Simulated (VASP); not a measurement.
# CaLaAl4 (F-43m) in VASP: a series of runs

Aim: see how the results for CaLaAl4 move with the level of theory and the settings. Levels: PBEsol+D4, PBEsol. Tasks: single point.

All numbers are computed with VASP 6.6.1; they aren't measurements. Logs are shortened: lines on timing, memory, paths and dates and some standing lists are left out, and cuts for length are marked.

**1. The cell of the first run**

It takes space group F-43m (No. 216, cubic). Conventional cell: a = 8.088 Å, b = 8.088 Å, c = 8.088 Å, α = 90.00°, β = 90.00°, γ = 90.00°. Ca (site symmetry -43m) has 12 Al at 3.35 Å and 4 La at 3.50 Å within 4.4 Å. La (site symmetry -43m) has 12 Al at 3.35 Å and 4 Ca at 3.50 Å within 4.4 Å. Within 3.8 Å of Al (site symmetry 3m) lie 6 Al at 2.86 Å and 3 La at 3.35 Å and 3 Ca at 3.35 Å.

**2. Single point, PBEsol+D4**

Contents of INCAR:

```
  PREC = Accurate
  ENCUT = 520
  EDIFF = 1E-6
  ISMEAR = 0
  SIGMA = 0.1
  LREAL = F
  LASPH = T
  NELM = 80
  ALGO = Normal
  ISIF = 2
  LWAVE = F
  LCHARG = T
  GGA = PS
  IVDW = 13
  LELF = T
  LVHAR = T
  NBANDS = 26
```

Contents of KPOINTS:

```
Automatic mesh
0
Gamma
  6 6 6
```

Contents of POSCAR:

```
CaLaAl4
1.0
    0.0000000000      4.0438290000      4.0438290000
    4.0438290000      0.0000000000      4.0438290000
    4.0438290000      4.0438290000      0.0000000000
Ca La Al
1 1 4
Direct
    0.7500000000      0.7500000000      0.7500000000
    0.0000000000      0.0000000000      0.0000000000
    0.3749540000      0.3749540000      0.3749540000
    0.8751390000      0.3749540000      0.3749540000
    0.3749540000      0.3749540000      0.8751390000
    0.3749540000      0.8751390000      0.3749540000
```

Potentials or basis: VASP PAW PBE potentials, release 64 (Ca_sv, La, Al).

Started as:

```sh
$ cat potpaw_PBE.64/Ca_sv/POTCAR potpaw_PBE.64/La/POTCAR potpaw_PBE.64/Al/POTCAR > POTCAR
$ mpirun -np 1 vasp_std > vasp.out
```

OUTCAR:

```text
PREC = Accurate
   ENCUT = 520
   EDIFF = 1E-6
   ISMEAR = 0
   LREAL = F
   LASPH = T
   NELM = 80
   ISIF = 2
   GGA = PS
   IVDW = 13

 ion  position               nearest neighbor table
   1  0.750  0.750  0.750-
   2  0.000  0.000  0.000-   4 3.35   6 3.35   4 3.35   5 3.35   5 3.35   6 3.35   3 3.35   3 3.35
                             3 3.35   4 3.35   5 3.35   6 3.35
   3  0.375  0.375  0.375-   4 2.86   5 2.86   6 2.86   4 2.86   6 2.86   5 2.86   2 3.35   2 3.35
                             2 3.35
   4  0.875  0.375  0.375-   3 2.86   5 2.86   6 2.86   6 2.86   5 2.86   3 2.86   2 3.35   2 3.35
                             2 3.35
   5  0.375  0.375  0.875-   3 2.86   4 2.86   6 2.86   6 2.86   4 2.86   3 2.86   2 3.35   2 3.35
                             2 3.35
   6  0.375  0.875  0.375-   3 2.86   4 2.86   5 2.86   4 2.86   5 2.86   3 2.86   2 3.35   2 3.35
                             2 3.35

  LATTYP: Found a face centered cubic cell.
 ALAT       =     8.0876580000

  Lattice vectors:

 A1 = (   0.0000000000,   4.0438290000,   4.0438290000)
 A2 = (   4.0438290000,   0.0000000000,   4.0438290000)
 A3 = (   4.0438290000,   4.0438290000,   0.0000000000)

Analysis of symmetry for initial positions (statically):
=====================================================================
 Subroutine PRICEL returns:
 Original cell was already a primitive cell.

 Routine SETGRP: Setting up the symmetry group for a
 face centered cubic supercell.

 Subroutine GETGRP returns: Found 24 space group operations
 (whereof 24 operations were pure point group operations)
 out of a pool of 48 trial point group operations.

The static configuration has the point symmetry T_d .

Analysis of symmetry for dynamics (positions and initial velocities):
=====================================================================
 Subroutine PRICEL returns:
 Original cell was already a primitive cell.

 Routine SETGRP: Setting up the symmetry group for a
 face centered cubic supercell.

 Subroutine GETGRP returns: Found 24 space group operations
 (whereof 24 operations were pure point group operations)
 out of a pool of 48 trial point group operations.

The dynamic configuration has the point symmetry T_d .

 Subroutine INISYM returns: Found 24 space group operations
 (whereof 24 operations are pure point group operations),
[... 95 lines left out ...]
   EDIFF  = 0.1E-05   stopping-criterion for ELM
   LREAL  =      F    real-space projection
   EDIFFG = 0.1E-04   stopping-criterion for IOM
   NSW    =      0    number of steps for IOM
   IBRION =     -1    ionic relax: 0-MD 1-quasi-New 2-CG
   NFREE  =      0    steps in history (QN), initial steepest desc. (CG)
   ISIF   =      2    stress and relaxation
   ISYM   =      2    0-nonsym 1-usesym 2-fastsym
   POTIM  = 0.5000    time-step for ionic-motion
   TEBEG  =    0.0;   TEEND  =   0.0 temperature during run
   PSTRESS=    0.0 pullay stress
   NELECT =      33.0000    total number of electrons
   NUPDOWN=      -1.0000    fix difference up-down
   EMIN   =  10.00;   EMAX   =-10.00  energy-range for DOS
   EFERMI =   0.00;   METHOD = LEGACY
   ISMEAR =     0;   SIGMA  =   0.10  broadening in eV -4-tet -1-fermi 0-gaus
   EFERMI_NEDOS =   21; number of points for ismear=-14 and -15
   IALGO  =     38    algorithm
   IMIX   =      4    mixing-type and parameters
     AMIX     =   0.40;   BMIX     =  1.00
     AMIX_MAG =   1.60;   BMIX_MAG =  1.00
  volume/ion in A,a.u.               =      22.04       148.75
  Fermi-wavevector in a.u.,A,eV,Ry     =   1.030647  1.947641 14.452566  1.062234
  Thomas-Fermi vector in A             =   2.164756
   LORBIT       =      0    0 simple, 1 ext, 2 COOP (PROOUT), +10 PAW based schemes
   GGA     = PS    functional components
   LHFCALC =     F    Hartree Fock is set to
   AEXX    =    0.0000 exact exchange contribution
   IVDW    =    13    specifies the selected vdW correction
   LEPSILON=     F    determine dielectric tensor
   LRPA    =     F    only Hartree local field effects (RPA)
 non-spin polarized calculation
 Gauss-broadening in eV      SIGMA  =   0.10
  energy-cutoff  :      520.00
  volume of cell :      132.25
 maximum number of plane-waves:      3593
 NGX is ok and might be reduce to    48
   NGX = 21   NGY = 21   NGZ = 21

 number of electron      32.9999999 magnetization

 Free energy of the ion-electron system (eV)
  ---------------------------------------------------
  ext. energy  EPLUGINS =         0.00000000
  ---------------------------------------------------
  free energy    TOTEN  =       -26.25413680 eV

  energy without entropy =      -26.23943379  energy(sigma->0) =      -26.24678530

 E-fermi :   6.6580     XC(G=0):  -9.8735

 val. band max:        6.6209227491   @ k =  -0.1667   0.1667   0.0000
 cond. band min:       6.7624836123   @ k =   0.5000   0.0000   0.0000
 fundamental gap:      0.1415608633
 Fermi energy:         6.6579833429

 k-point     1 :       0.0000    0.0000    0.0000
  band No.  band energies     occupation
      1     -33.9673      2.00000
      2     -25.8299      2.00000
      3     -15.1194      2.00000
      4     -15.1194      2.00000
      5     -15.1194      2.00000
      6      -9.6437      2.00000
[... 453 lines left out ...]
     25       8.8214      0.00000
     26       9.0842      0.00000

------------------------ aborting loop because EDIFF is reached ----------------------------------------

  DFT-D4 for vdW energy calculation

  Edisp (eV):   -0.97168

  FORCE on cell =-STRESS in cart. coord.  units (eV):
  Direction    XX          YY          ZZ          XY          YZ          ZX
  --------------------------------------------------------------------------------------
  -------------------------------------------------------------------------------------
  Total      -2.56295    -2.56295    -2.56295    -0.00000     0.00000     0.00000
  in kB     -31.04864   -31.04864   -31.04864    -0.00000     0.00000     0.00000
  external pressure =      -31.05 kB  Pullay stress =        0.00 kB

 VOLUME and BASIS-vectors are now :
 -----------------------------------------------------------------------------
  energy-cutoff  :      520.00
  volume of cell :      132.25
      direct lattice vectors                 reciprocal lattice vectors
     0.000000000  4.043829000  4.043829000    -0.123645189  0.123645189  0.123645189
     4.043829000  0.000000000  4.043829000     0.123645189 -0.123645189  0.123645189
     4.043829000  4.043829000  0.000000000     0.123645189  0.123645189 -0.123645189

 POSITION                                       TOTAL-FORCE (eV/Angst)
 -----------------------------------------------------------------------------------
      6.06574      6.06574      6.06574        -0.000000     -0.000000     -0.000000
      0.00000      0.00000      0.00000        -0.000000     -0.000000     -0.000000
      3.03250      3.03250      3.03250        -0.015770     -0.015770     -0.015770
      3.03250      5.05516      5.05516        -0.015770      0.015770      0.015770
      5.05516      5.05516      3.03250         0.015770      0.015770     -0.015770
      5.05516      3.03250      5.05516         0.015770     -0.015770      0.015770
 -----------------------------------------------------------------------------------
    total drift:                                0.000280      0.000280      0.000280

  FREE ENERGIE OF THE ION-ELECTRON SYSTEM (eV)
  ---------------------------------------------------
  free  energy   TOTEN  =       -27.2258124800 eV

  energy  without entropy=      -27.2111094722  energy(sigma->0) =      -27.21846098
```

OSZICAR:

```text
N       E                     dE             d eps       ncg     rms          rms(c)
DAV:   1     0.277771463272E+03    0.27777E+03   -0.11641E+04   832   0.131E+03
DAV:   2     0.874681033559E+01   -0.26902E+03   -0.25369E+03   970   0.292E+02
DAV:   3    -0.224839356576E+02   -0.31231E+02   -0.30078E+02  1028   0.118E+02
[... 13 lines left out ...]
DAV:  17    -0.262540700280E+02   -0.32740E-04   -0.47124E-04  1622   0.124E-01    0.522E-02
DAV:  18    -0.262541000556E+02   -0.30028E-04   -0.11594E-04  1220   0.541E-02    0.358E-02
DAV:  19    -0.262541183553E+02   -0.18300E-04   -0.63236E-05  1600   0.338E-02    0.280E-02
DAV:  20    -0.262541342565E+02   -0.15901E-04   -0.10581E-04  1206   0.503E-02    0.991E-03
DAV:  21    -0.262541365041E+02   -0.22476E-05   -0.15463E-05  1624   0.184E-02    0.707E-03
DAV:  22    -0.262541368016E+02   -0.29753E-06   -0.64143E-07   604   0.463E-03
   1 F= -.27225812E+02 E0= -.27218461E+02  d E =-.147030E-01
```

Wall time 4.6 min (1 thread of AMD EPYC 7R43 (Zen 3), shared host); peak memory 0.33 GiB.

Results:

```
Free energy                : -27.2258 eV
Pressure                   : -3.1 GPa
Largest force              : 0.027 eV/Å
Dispersion energy per atom : -0.162 eV
```

Forces in eV/Å, atoms in the order of the input:
```
Ca   0.000  0.000  0.000
La   0.000  0.000  0.000
Al  -0.016 -0.016 -0.016
Al  -0.016  0.016  0.016
Al   0.016  0.016 -0.016
Al   0.016 -0.016  0.016
```

Caveat: the PAW data sets were made with another functional, which shifts forces and pressure a little; spin-orbit coupling is left out, which moves the levels of the heavy elements; pairwise dispersion overbinds metals, which lowers pressure and volume.

(Continued in part 2 of 2.)
